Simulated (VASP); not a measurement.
# BW2 (I4/mcm) in VASP: single point with r2SCAN

Aim: the single point of BW2 with r2SCAN.

Everything below comes from runs of VASP 6.6.1. Logs are shortened: lines on timing, memory, paths and dates and some standing lists are left out, and cuts for length are marked.

## 1. The crystal as given

It takes space group I4/mcm (No. 140, tetragonal). The conventional cell has a = 5.560 Å, b = 5.560 Å, c = 4.761 Å, α = 90.00°, β = 90.00°, γ = 90.00°. B (site symmetry 422) is surrounded by 2 B at 2.38 Å and 8 W at 2.38 Å. Around W (site symmetry m2m) lie 4 B at 2.38 Å and 3 W at 2.67 to 2.69 Å.

## 2. Single point, r2SCAN

File POSCAR:

```
BW2
1.0
   -2.7797545419      2.7797545419      2.3804822419
    2.7797545419     -2.7797545419      2.3804822419
    2.7797545419      2.7797545419     -2.3804822419
B W
2 4
Direct
    0.2500000000      0.2500000000      0.0000000000
    0.7500000000      0.7500000000      0.0000000000
    0.6699374031      0.1699374031      0.8398748061
    0.1699374031      0.3300625969      0.5000000000
    0.3300625969      0.8300625969      0.1601251939
    0.8300625969      0.6699374031      0.5000000000
```

File INCAR.step1:

```
  PREC = Accurate
  ENCUT = 520
  ISMEAR = 0
  SIGMA = 0.1
  LREAL = F
  LASPH = T
  NELM = 100
  NBANDS = 40
  GGA = PE
  ALGO = Normal
  EDIFF = 1E-4
  LWAVE = T
  LCHARG = F
```

File INCAR.step2:

```
  PREC = Accurate
  ENCUT = 520
  EDIFF = 1E-7
  ISMEAR = 0
  SIGMA = 0.1
  LREAL = F
  LASPH = T
  NELM = 100
  ALGO = Normal
  ISIF = 2
  LWAVE = F
  LCHARG = T
  METAGGA = R2SCAN
  LMIXTAU = T
  LELF = T
  LVHAR = T
  NBANDS = 40
  ISTART = 1
```

File KPOINTS:

```
regular mesh
0
Gamma
  10 10 10
```

Potentials or basis: VASP PAW PBE potentials, release 64 (B, W_sv).

Started as:

```console
cat potpaw_PBE.64/B/POTCAR potpaw_PBE.64/W_sv/POTCAR > POTCAR
cp INCAR.step1 INCAR
mpirun -np 1 vasp_std > vasp.out
cp INCAR.step2 INCAR
mpirun -np 1 vasp_std > vasp.out
```

OUTCAR:

```text
PREC = Accurate
   ENCUT = 520
   EDIFF = 1E-7
   ISMEAR = 0
   LREAL = F
   LASPH = T
   NELM = 100
   ISIF = 2
   METAGGA = R2SCAN
   ISTART = 1

 ion  position               nearest neighbor table
   1  0.250  0.250  0.000-   5 2.38   3 2.38   4 2.38   4 2.38   6 2.38   6 2.38   5 2.38   3 2.38

   2  0.750  0.750  0.000-   5 2.38   3 2.38   6 2.38   6 2.38   4 2.38   4 2.38   3 2.38   5 2.38

   3  0.670  0.170  0.840-   1 2.38   2 2.38   1 2.38   2 2.38   5 2.67   5 2.69   5 2.69   6 2.92
                             4 2.92   4 2.92   6 2.92   6 3.04   4 3.04   4 3.04   6 3.04
   4  0.170  0.330  0.500-   2 2.38   1 2.38   1 2.38   2 2.38   6 2.67   6 2.69   6 2.69   3 2.92
                             5 2.92   5 2.92   3 2.92   3 3.04   5 3.04   3 3.04   5 3.04
   5  0.330  0.830  0.160-   1 2.38   2 2.38   1 2.38   2 2.38   3 2.67   3 2.69   3 2.69   6 2.92
                             4 2.92   6 2.92   4 2.92   4 3.04   6 3.04   6 3.04   4 3.04
   6  0.830  0.670  0.500-   1 2.38   2 2.38   2 2.38   1 2.38   4 2.67   4 2.69   4 2.69   5 2.92
                             3 2.92   3 2.92   5 2.92   5 3.04   3 3.04   3 3.04   5 3.04

  LATTYP: Found a body centered tetragonal cell.
 ALAT       =     5.5595090838
 C/A-ratio  =     0.8563641883

  Lattice vectors:

 A1 = (  -2.7797545419,   2.7797545419,   2.3804822419)
 A2 = (   2.7797545419,  -2.7797545419,   2.3804822419)
 A3 = (   2.7797545419,   2.7797545419,  -2.3804822419)

Analysis of symmetry for initial positions (statically):
=====================================================================
 Subroutine PRICEL returns:
 Original cell was already a primitive cell.

 Routine SETGRP: Setting up the symmetry group for a
 body centered tetragonal supercell.

 Subroutine GETGRP returns: Found 16 space group operations
 (whereof  8 operations were pure point group operations)
 out of a pool of 16 trial point group operations.

The static configuration has the point symmetry C_4h.
 The point group associated with its full space group is D_4h.

Analysis of symmetry for dynamics (positions and initial velocities):
=====================================================================
 Subroutine PRICEL returns:
 Original cell was already a primitive cell.

 Routine SETGRP: Setting up the symmetry group for a
 body centered tetragonal supercell.

 Subroutine GETGRP returns: Found 16 space group operations
 (whereof  8 operations were pure point group operations)
 out of a pool of 16 trial point group operations.

The dynamic configuration has the point symmetry C_4h.
 The point group associated with its full space group is D_4h.

 Subroutine INISYM returns: Found 16 space group operations
 (whereof  8 operations are pure point group operations),
 and found     1 'primitive' translations

----------------------------------------------------------------------------------------

                                     Primitive cell

  volume of cell :      73.5763

  direct lattice vectors                    reciprocal lattice vectors
    -2.779754542  2.779754542  2.380482242     0.000000000  0.179871997  0.210041474
     2.779754542 -2.779754542  2.380482242     0.179871997  0.000000000  0.210041474
     2.779754542  2.779754542 -2.380482242     0.179871997  0.179871997  0.000000000

  length of vectors
     4.595733492  4.595733492  4.595733492     0.276534548  0.276534548  0.254377417

  position of ions in fractional coordinates (direct lattice)
     0.250000000  0.250000000  0.000000000
     0.750000000  0.750000000  0.000000000
     0.669937403  0.169937403  0.839874806
     0.169937403  0.330062597  0.500000000
     0.330062597  0.830062597  0.160125194
     0.830062597  0.669937403  0.500000000

  ion indices of the primitive-cell ions
   primitive index   ion index
                 1           1
                 2           2
                 3           3
                 4           4
                 5           5
                 6           6

----------------------------------------------------------------------------------------

 KPOINTS: regular mesh

Automatic generation of k-mesh.
 Grid dimensions read from file:
 generate k-points for:   10   10   10

 Generating k-lattice:

  Cartesian coordinates                     Fractional coordinates (reciprocal lattice)
     0.000000000  0.017987200  0.021004147     0.100000000  0.000000000 -0.000000000
     0.017987200  0.000000000  0.021004147     0.000000000  0.100000000 -0.000000000
     0.017987200  0.017987200  0.000000000     0.000000000  0.000000000  0.100000000

  Length of vectors
     0.027653455  0.027653455  0.025437742

  Shift w.r.t. Gamma in fractional coordinates (k-lattice)
     0.000000000  0.000000000  0.000000000

 Subroutine IBZKPT returns following result:
 ===========================================

 Found    102 irreducible k-points:

 Following reciprocal coordinates:
            Coordinates               Weight
  0.000000  0.000000  0.000000      1.000000
  0.100000  0.000000 -0.000000      8.000000
  0.200000  0.000000 -0.000000      8.000000
  0.300000 -0.000000  0.000000      8.000000
  0.400000 -0.000000  0.000000      8.000000
  0.500000 -0.000000  0.000000      4.000000
[... 16 lines left out ...]
  0.300000  0.300000  0.000000      8.000000
  0.400000  0.300000  0.000000     16.000000
 [... further k-points ...]
   k-points           NKPTS =    102   k-points in BZ     NKDIM =    102   number of bands    NBANDS=     40
   number of dos      NEDOS =    301   number of ions     NIONS =      6
   total plane-waves  NPLWV =  46656
   dimension x,y,z NGX =    36 NGY =   36 NGZ =   36
   dimension x,y,z NGXF=    72 NGYF=   72 NGZF=   72
   ions per type =               2   4
   NGX,Y,Z   is equivalent  to a cutoff of  13.02, 13.02, 13.02 a.u.
   NGXF,Y,Z  is equivalent  to a cutoff of  26.05, 26.05, 26.05 a.u.
 SYSTEM =  unknown system
   PREC   = accura    normal or accurate (medium, high low for compatibility)
   ISTART =      1    job   : 0-new  1-cont  2-samecut
   ICHARG =      0    charge: 1-file 2-atom 10-const
   ISPIN  =      1    spin polarized calculation?
   LNONCOLLINEAR =      F non collinear calculations
   LSORBIT =      F    spin-orbit coupling
   LASPH  =      T    aspherical Exc in radial PAW
   ENCUT  =  520.0 eV  38.22 Ry    6.18 a.u.   8.55  8.55  8.55*2*pi/ulx,y,z
   NELM   =    100;   NELMIN=  2; NELMDL=  0     # of ELM steps
   EDIFF  = 0.1E-06   stopping-criterion for ELM
   LREAL  =      F    real-space projection
   EDIFFG = 0.1E-05   stopping-criterion for IOM
   NSW    =      0    number of steps for IOM
   IBRION =     -1    ionic relax: 0-MD 1-quasi-New 2-CG
   NFREE  =      0    steps in history (QN), initial steepest desc. (CG)
   ISIF   =      2    stress and relaxation
   ISYM   =      2    0-nonsym 1-usesym 2-fastsym
   POTIM  = 0.5000    time-step for ionic-motion
   TEBEG  =    0.0;   TEEND  =   0.0 temperature during run
   PSTRESS=    0.0 pullay stress
   NELECT =      62.0000    total number of electrons
   NUPDOWN=      -1.0000    fix difference up-down
   EMIN   =  10.00;   EMAX   =-10.00  energy-range for DOS
   EFERMI =   0.00;   METHOD = LEGACY
   ISMEAR =     0;   SIGMA  =   0.10  broadening in eV -4-tet -1-fermi 0-gaus
   EFERMI_NEDOS =   21; number of points for ismear=-14 and -15
   IALGO  =     38    algorithm
   IMIX   =      4    mixing-type and parameters
     AMIX     =   0.40;   BMIX     =  1.00
     AMIX_MAG =   1.60;   BMIX_MAG =  1.00
  volume/ion in A,a.u.               =      12.26        82.75
  Fermi-wavevector in a.u.,A,eV,Ry     =   1.546297  2.922077 32.531979  2.391033
  Thomas-Fermi vector in A             =   2.651553
   LORBIT       =      0    0 simple, 1 ext, 2 COOP (PROOUT), +10 PAW based schemes
   METAGGA = R2SCAN    functional components
   LHFCALC =     F    Hartree Fock is set to
   AEXX    =    0.0000 exact exchange contribution
   IVDW    =     0    specifies the selected vdW correction
   LEPSILON=     F    determine dielectric tensor
   LRPA    =     F    only Hartree local field effects (RPA)
 non-spin polarized calculation
 Gauss-broadening in eV      SIGMA  =   0.10
  energy-cutoff  :      520.00
  volume of cell :       73.58
 maximum number of plane-waves:      2005
 NGX is ok and might be reduce to    36
   NGX = 17   NGY = 17   NGZ = 17

 number of electron      62.0000001 magnetization

 Free energy of the ion-electron system (eV)
  ---------------------------------------------------
  ext. energy  EPLUGINS =         0.00000000
  ---------------------------------------------------
  free energy    TOTEN  =      -221.64356192 eV

  energy without entropy =     -221.62672343  energy(sigma->0) =     -221.63514268

 E-fermi :  11.4250     XC(G=0): -14.9610

 val. band max:       11.4213512885   @ k =  -0.4000   0.4000   0.0000
 cond. band min:      11.4273609819   @ k =  -0.3000   0.3000   0.3000
 fundamental gap:      0.0060096935
 Fermi energy:        11.4250049567

 k-point     1 :       0.0000    0.0000    0.0000
  band No.  band energies     occupation
      1     -64.7383      2.00000
      2     -64.6419      2.00000
      3     -64.5624      2.00000
      4     -64.5624      2.00000
      5     -28.6753      2.00000
      6     -28.6415      2.00000
[... 32 lines left out ...]
     39      17.3776      0.00000
     40      17.6004      0.00000

 k-point     2 :       0.1000    0.0000   -0.0000
  band No.  band energies     occupation
      1     -64.7337      2.00000
      2     -64.6411      2.00000
      3     -64.5656      2.00000
      4     -64.5647      2.00000
      5     -28.6994      2.00000
      6     -28.6657      2.00000
[... 935 lines left out ...]
     39      15.5898      0.00000
     40      15.9979      0.00000

 k-point    24 :       0.4000    0.3000    0.0000
  band No.  band energies     occupation
      1     -64.6703      2.00000
      2     -64.6330      2.00000
      3     -64.6209      2.00000
      4     -64.5820      2.00000
      5     -28.7994      2.00000
      6     -28.6727      2.00000
[... 32 lines left out ...]
     39      15.4864      0.00000
     40      16.0218      0.00000

 [... further k-points ...]

------------------------ aborting loop because EDIFF is reached ----------------------------------------

  FORCE on cell =-STRESS in cart. coord.  units (eV):
  Direction    XX          YY          ZZ          XY          YZ          ZX
  --------------------------------------------------------------------------------------
  -------------------------------------------------------------------------------------
  Total        0.4804243      0.4804243      0.5058516      0.0000000      0.0000000      0.0000000
  in kB       10.4615907     10.4615907     11.0152884      0.0000000      0.0000000      0.0000000
  external PRESSURE =      10.6461566 kB  Pullay stress =       0.0000000 kB

 VOLUME and BASIS-vectors are now :
 -----------------------------------------------------------------------------
  energy-cutoff  :      520.00
  volume of cell :       73.58
      direct lattice vectors                 reciprocal lattice vectors
    -2.779754542  2.779754542  2.380482242     0.000000000  0.179871997  0.210041474
     2.779754542 -2.779754542  2.380482242     0.179871997  0.000000000  0.210041474
     2.779754542  2.779754542 -2.380482242     0.179871997  0.179871997  0.000000000

 POSITION                                       TOTAL-FORCE (eV/Angst)
 -----------------------------------------------------------------------------------
      0.00000      0.00000      1.19024         0.000000     -0.000000     -0.000000
      0.00000      0.00000      3.57072         0.000000     -0.000000     -0.000000
      0.94477      3.72452      0.00000         0.002050      0.002050     -0.000000
      1.83499      0.94477      0.00000        -0.002050      0.002050      0.000000
      1.83499     -0.94477      2.38048        -0.002050     -0.002050      0.000000
      0.94477      1.83499      2.38048         0.002050     -0.002050     -0.000000
 -----------------------------------------------------------------------------------
    total drift:                                0.000000      0.000000     -0.000000

  FREE ENERGIE OF THE ION-ELECTRON SYSTEM (eV)
  ---------------------------------------------------
  free  energy   TOTEN  =      -221.6435619195 eV

  energy  without entropy=     -221.6267234336  energy(sigma->0) =     -221.63514268
```

Run time: 10 min. Hardware: 1 thread of Intel Xeon Platinum 8488C (Sapphire Rapids), shared host; peak memory 0.37 GiB.

Results:

```
Free energy            : -221.6436 eV
Pressure               : 1.1 GPa
Band gap on the k mesh : none (metal or under the smearing width)
```

Forces on the atoms (eV/Å):
```
B    0.000  0.000  0.000
B    0.000  0.000  0.000
W    0.002  0.002  0.000
W   -0.002  0.002  0.000
W   -0.002 -0.002  0.000
W    0.002 -0.002  0.000
```

Caveat: the PAW data sets were made with another functional, which shifts forces and pressure a little. The run has no spin-orbit coupling, so splittings on W are missing.
